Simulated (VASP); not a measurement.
# Na2SnF6 (P4_2/mnm) in VASP: electric field gradients with PBEsol

Aim: the electric field gradients of Na2SnF6 with PBEsol.

Program: VASP 6.6.1. These are calculated values, not measurements. Logs are shortened: lines on timing, memory, paths and dates and some standing lists are left out, and cuts for length are marked.

### Step 1. The cell of the first run

Symmetry: P4_2/mnm, No. 136, tetragonal system. The conventional cell has a = 5.023 Å, b = 5.023 Å, c = 10.031 Å, α = 90.00°, β = 90.00°, γ = 90.00°. Within 2.6 Å of Sn (site symmetry mmm) lie 6 F at 1.98 Å. Within 2.9 Å of Na (site symmetry 2mm) lie 6 F at 2.22 to 2.33 Å. Within 3.1 Å of F (site symmetry m) lie 1 Sn at 1.98 Å and 2 Na at 2.22 to 2.33 Å and 6 F at 2.67 to 3.09 Å. F (site symmetry m2m) has 1 Sn at 1.98 Å and 2 Na at 2.27 Å within 2.6 Å.

### Step 2. Electric field gradients, PBEsol

INCAR reads:

```
PREC = Accurate
ENCUT = 520
EDIFF = 1E-8
ISMEAR = -1
SIGMA = 0.02
LREAL = Auto
LASPH = True
NELM = 100
ALGO = Normal
ISIF = 2
LWAVE = False
LCHARG = False
GGA = PS
LEFG = True
NBANDS = 85
```

KPOINTS reads:

```
regular mesh
0
Gamma
  4 4 2
```

POSCAR reads:

```
Na2SnF6
1.0
    5.0226119900      0.0000000000      0.0000000000
    0.0000000000      5.0226119900      0.0000000000
    0.0000000000      0.0000000000     10.0306216300
Sn Na F
2 4 12
Direct
    0.5000000000      0.5000000000      0.5000000000
    0.0000000000      0.0000000000      0.0000000000
    0.5000000000      0.5000000000      0.1638041200
    0.0000000000      0.0000000000      0.6638041200
    0.5000000000      0.5000000000      0.8361958800
    0.0000000000      0.0000000000      0.3361958800
    0.6877377400      0.6877377400      0.6462599200
    0.1877377400      0.8122622600      0.8537400800
    0.8122622600      0.1877377400      0.8537400800
    0.8122622600      0.1877377400      0.1462599200
    0.1877377400      0.8122622600      0.1462599200
    0.3122622600      0.3122622600      0.6462599200
    0.3122622600      0.3122622600      0.3537400800
    0.6877377400      0.6877377400      0.3537400800
    0.2791720900      0.2791720900      0.0000000000
    0.2208279100      0.7791720900      0.5000000000
    0.7791720900      0.2208279100      0.5000000000
    0.7208279100      0.7208279100      0.0000000000
```

Potentials or basis: VASP PAW PBE potentials, release 64 (Sn_d, Na_pv, F).

On the command line:

```sh
$ cat potpaw_PBE.64/Sn_d/POTCAR potpaw_PBE.64/Na_pv/POTCAR potpaw_PBE.64/F/POTCAR > POTCAR
$ mpirun -np 1 vasp_std > vasp.out
```

OUTCAR:

```text
PREC = Accurate
   ENCUT = 520
   EDIFF = 1E-8
   ISMEAR = -1
   LREAL = Auto
   LASPH = True
   NELM = 100
   ISIF = 2
   GGA = PS

 ion  position               nearest neighbor table
   1  0.500  0.500  0.500-   7 1.98  12 1.98  13 1.98  14 1.98  16 1.98  17 1.98
   2  0.000  0.000  0.000-   8 1.98   9 1.98  10 1.98  11 1.98  15 1.98  18 1.98
   3  0.500  0.500  0.164-  10 2.22  11 2.22  15 2.27  18 2.27  13 2.33  14 2.33
   4  0.000  0.000  0.664-   7 2.22  12 2.22  16 2.27  17 2.27   9 2.33   8 2.33
   5  0.500  0.500  0.836-   8 2.22   9 2.22  15 2.27  18 2.27   7 2.33  12 2.33
   6  0.000  0.000  0.336-  13 2.22  14 2.22  16 2.27  17 2.27  10 2.33  11 2.33
   7  0.688  0.688  0.646-   1 1.98   4 2.22   5 2.33
   8  0.188  0.812  0.854-   2 1.98   5 2.22   4 2.33
   9  0.812  0.188  0.854-   2 1.98   5 2.22   4 2.33
  10  0.812  0.188  0.146-   2 1.98   3 2.22   6 2.33
  11  0.188  0.812  0.146-   2 1.98   3 2.22   6 2.33
  12  0.312  0.312  0.646-   1 1.98   4 2.22   5 2.33
  13  0.312  0.312  0.354-   1 1.98   6 2.22   3 2.33
  14  0.688  0.688  0.354-   1 1.98   6 2.22   3 2.33
  15  0.279  0.279  0.000-   2 1.98   3 2.27   5 2.27
  16  0.221  0.779  0.500-   1 1.98   4 2.27   6 2.27
  17  0.779  0.221  0.500-   1 1.98   4 2.27   6 2.27
  18  0.721  0.721  0.000-   2 1.98   3 2.27   5 2.27

  LATTYP: Found a simple tetragonal cell.
 ALAT       =     5.0226119900
 C/A-ratio  =     1.9970926781

  Lattice vectors:

 A1 = (   5.0226119900,   0.0000000000,   0.0000000000)
 A2 = (   0.0000000000,   5.0226119900,   0.0000000000)
 A3 = (   0.0000000000,   0.0000000000,  10.0306216300)

Analysis of symmetry for initial positions (statically):
=====================================================================
 Subroutine PRICEL returns:
 Original cell was already a primitive cell.

 Routine SETGRP: Setting up the symmetry group for a
 simple tetragonal supercell.

 Subroutine GETGRP returns: Found 16 space group operations
 (whereof  8 operations were pure point group operations)
 out of a pool of 16 trial point group operations.

The static configuration has the point symmetry D_2h.
 The point group associated with its full space group is D_4h.

[... 1208 lines left out ...]
------------------------ aborting loop because EDIFF is reached ----------------------------------------

  FORCE on cell =-STRESS in cart. coord.  units (eV):
  Direction    XX          YY          ZZ          XY          YZ          ZX
  --------------------------------------------------------------------------------------
  -------------------------------------------------------------------------------------
  Total        2.5575074      2.5575074      2.9952446      0.0000000      0.0000000      0.0000000
  in kB       16.1934866     16.1934866     18.9651279      0.0000000      0.0000000      0.0000000
  external PRESSURE =      17.1173671 kB  Pullay stress =       0.0000000 kB

 VOLUME and BASIS-vectors are now :
 -----------------------------------------------------------------------------
  energy-cutoff  :      520.00
  volume of cell :      253.04
      direct lattice vectors                 reciprocal lattice vectors
     5.022611990  0.000000000  0.000000000     0.199099592  0.000000000  0.000000000
     0.000000000  5.022611990  0.000000000     0.000000000  0.199099592  0.000000000
     0.000000000  0.000000000 10.030621630     0.000000000  0.000000000  0.099694719

 POSITION                                       TOTAL-FORCE (eV/Angst)
 -----------------------------------------------------------------------------------
      2.51131      2.51131      5.01531         0.000000      0.000000      0.000000
      0.00000      0.00000      0.00000         0.000000      0.000000      0.000000
      2.51131      2.51131      1.64306         0.000000      0.000000      0.022057
      0.00000      0.00000      6.65837         0.000000      0.000000      0.022057
      2.51131      2.51131      8.38756         0.000000      0.000000     -0.022057
      0.00000      0.00000      3.37225         0.000000      0.000000     -0.022057
[... 10 lines left out ...]
      3.91348      1.10913      5.01531         0.020771     -0.020771      0.000000
      3.62044      3.62044      0.00000        -0.020771     -0.020771      0.000000
 -----------------------------------------------------------------------------------
    total drift:                               -0.000000     -0.000000      0.000000

  FREE ENERGIE OF THE ION-ELECTRON SYSTEM (eV)
  ---------------------------------------------------
  free  energy   TOTEN  =       -85.9745321508 eV

  energy  without entropy=      -85.9745321508  energy(sigma->0) =      -85.97453215

 Electric field gradients (V/A^2)
---------------------------------------------------------------------
 ion       V_xx      V_yy      V_zz      V_xy      V_xz      V_yz
---------------------------------------------------------------------
   1      15.852    15.852   -31.704    14.942    -0.000     0.000
   2      15.852    15.852   -31.704   -14.942    -0.000     0.000
   3      -0.062    -0.062     0.124     4.849     0.000    -0.000
   4      -0.062    -0.062     0.124    -4.849     0.000    -0.000
   5      -0.062    -0.062     0.124     4.849    -0.000    -0.000
   6      -0.062    -0.062     0.124    -4.849     0.000     0.000
[... 10 lines left out ...]
  17      25.875    25.875   -51.750   -94.525     0.000    -0.000
  18      25.875    25.875   -51.750    94.525    -0.000    -0.000
---------------------------------------------------------------------

 Electric field gradients after diagonalization (V/A^2)
 (convention: |V_zz| > |V_xx| > |V_yy|)
----------------------------------------------------------------------
 ion       V_xx      V_yy      V_zz     asymmetry (V_yy - V_xx)/ V_zz
----------------------------------------------------------------------
   1      30.793     0.910   -31.704       0.943
   2      30.793     0.910   -31.704       0.943
   3       4.787     0.124    -4.912       0.949
   4       4.787     0.124    -4.912       0.949
   5       4.787     0.124    -4.912       0.949
   6       4.787     0.124    -4.912       0.949
[... 10 lines left out ...]
  17     -68.650   -51.750   120.400       0.140
  18     -68.650   -51.750   120.400       0.140
----------------------------------------------------------------------

           NMR quadrupolar parameters

 Cq : quadrupolar parameter    Cq=e*Q*V_zz/h
 eta: asymmetry parameters     (V_yy - V_xx)/ V_zz
 Q  : nuclear electric quadrupole moment in mb (millibarn)
----------------------------------------------------------------------
 ion       Cq(MHz)       eta       Q (mb)
----------------------------------------------------------------------
   1      -0.077       0.943       1.000
   2      -0.077       0.943       1.000
   3      -0.012       0.949       1.000
   4      -0.012       0.949       1.000
   5      -0.012       0.949       1.000
   6      -0.012       0.949       1.000
[... 10 lines left out ...]
  17       0.291       0.140       1.000
  18       0.291       0.140       1.000
----------------------------------------------------------------------
```

OSZICAR:

```text
N       E                     dE             d eps       ncg     rms          rms(c)
DAV:   1     0.238193949440E+04    0.23819E+04   -0.66751E+04  2160   0.215E+03
DAV:   2     0.353068942536E+03   -0.20289E+04   -0.19302E+04  2304   0.671E+02
DAV:   3    -0.623316031273E+02   -0.41540E+03   -0.40670E+03  2186   0.279E+02
DAV:   4    -0.929627230831E+02   -0.30631E+02   -0.30359E+02  2480   0.821E+01
DAV:   5    -0.937732843388E+02   -0.81056E+00   -0.80857E+00  2392   0.141E+01    0.176E+01
DAV:   6    -0.859723820473E+02    0.78009E+01   -0.26805E+01  3160   0.346E+01    0.796E+00
DAV:   7    -0.859743353012E+02   -0.19533E-02   -0.17664E+00  2664   0.575E+00    0.395E+00
DAV:   8    -0.859550804776E+02    0.19255E-01   -0.20305E-01  2448   0.256E+00    0.120E+00
DAV:   9    -0.859701715444E+02   -0.15091E-01   -0.46599E-02  2896   0.149E+00    0.196E-01
DAV:  10    -0.859742040576E+02   -0.40325E-02   -0.19431E-02  2216   0.736E-01    0.135E-01
DAV:  11    -0.859744466574E+02   -0.24260E-03   -0.88194E-04  2456   0.183E-01    0.628E-02
DAV:  12    -0.859745150909E+02   -0.68434E-04   -0.98897E-05  2704   0.564E-02    0.247E-02
DAV:  13    -0.859745294749E+02   -0.14384E-04   -0.13717E-05  2432   0.261E-02    0.744E-03
DAV:  14    -0.859745321150E+02   -0.26401E-05   -0.47357E-06  2448   0.105E-02    0.304E-03
DAV:  15    -0.859745322458E+02   -0.13087E-06   -0.95329E-07  3080   0.996E-03    0.121E-03
DAV:  16    -0.859745321384E+02    0.10745E-06   -0.22055E-07  2360   0.366E-03    0.761E-04
DAV:  17    -0.859745321489E+02   -0.10537E-07   -0.65354E-08  2112   0.131E-03    0.215E-04
DAV:  18    -0.859745321508E+02   -0.18808E-08   -0.52305E-09  1320   0.824E-04
   1 F= -.85974532E+02 E0= -.85974532E+02  d E =-.259392E-12
```

Wall time 9.1 min (1 thread of Intel Xeon Platinum 8259CL at 2.50GHz (Skylake/Cascade Lake), shared host); peak memory 0.44 GiB.

What came out:

| Item | Value |
| --- | --- |
| Free energy | -85.9745 eV |
| Pressure | 1.7 GPa |
| Largest force | 0.053 eV/Å |
| Band gap on the k mesh | 5.19 eV |
| Largest electric field gradient by atom | Sn -31.7; Na -4.9; F +116.9, +120.4 (each value once) V/Å² |

Forces in eV/Å, atoms in the order of the input:
```
Sn   0.000  0.000  0.000
Sn   0.000  0.000  0.000
Na   0.000  0.000  0.022
Na   0.000  0.000  0.022
Na   0.000  0.000 -0.022
Na   0.000  0.000 -0.022
F    0.011  0.011  0.051
F    0.011 -0.011 -0.051
F   -0.011  0.011 -0.051
F   -0.011  0.011  0.051
F    0.011 -0.011  0.051
F   -0.011 -0.011  0.051
F   -0.011 -0.011 -0.051
F    0.011  0.011 -0.051
F    0.021  0.021  0.000
F   -0.021  0.021  0.000
F    0.021 -0.021  0.000
F   -0.021 -0.021  0.000
```

Electric field gradients, principal values (V/Å²):
```
atom    least   middle  greatest (by size)
1 Sn    0.910   30.793             -31.704
2 Sn    0.910   30.793             -31.704
3 Na    0.124    4.787              -4.912
4 Na    0.124    4.787              -4.912
5 Na    0.124    4.787              -4.912
6 Na    0.124    4.787              -4.912
 7 F  -48.255  -68.617             116.873
 8 F  -48.255  -68.617             116.873
 9 F  -48.255  -68.617             116.873
10 F  -48.255  -68.617             116.873
11 F  -48.255  -68.617             116.873
12 F  -48.255  -68.617             116.873
13 F  -48.255  -68.617             116.873
14 F  -48.255  -68.617             116.873
15 F  -51.750  -68.650             120.400
16 F  -51.750  -68.650             120.400
17 F  -51.750  -68.650             120.400
18 F  -51.750  -68.650             120.400
```

Caveat: without QUAD_EFG the Cq values of the log hold for a quadrupole moment of 1 mb, not for the nuclei; the PAW data sets were made with another functional, which shifts forces and pressure a little; spin-orbit coupling is left out, which moves the levels of the heavy elements. A k mesh can miss the band edges.
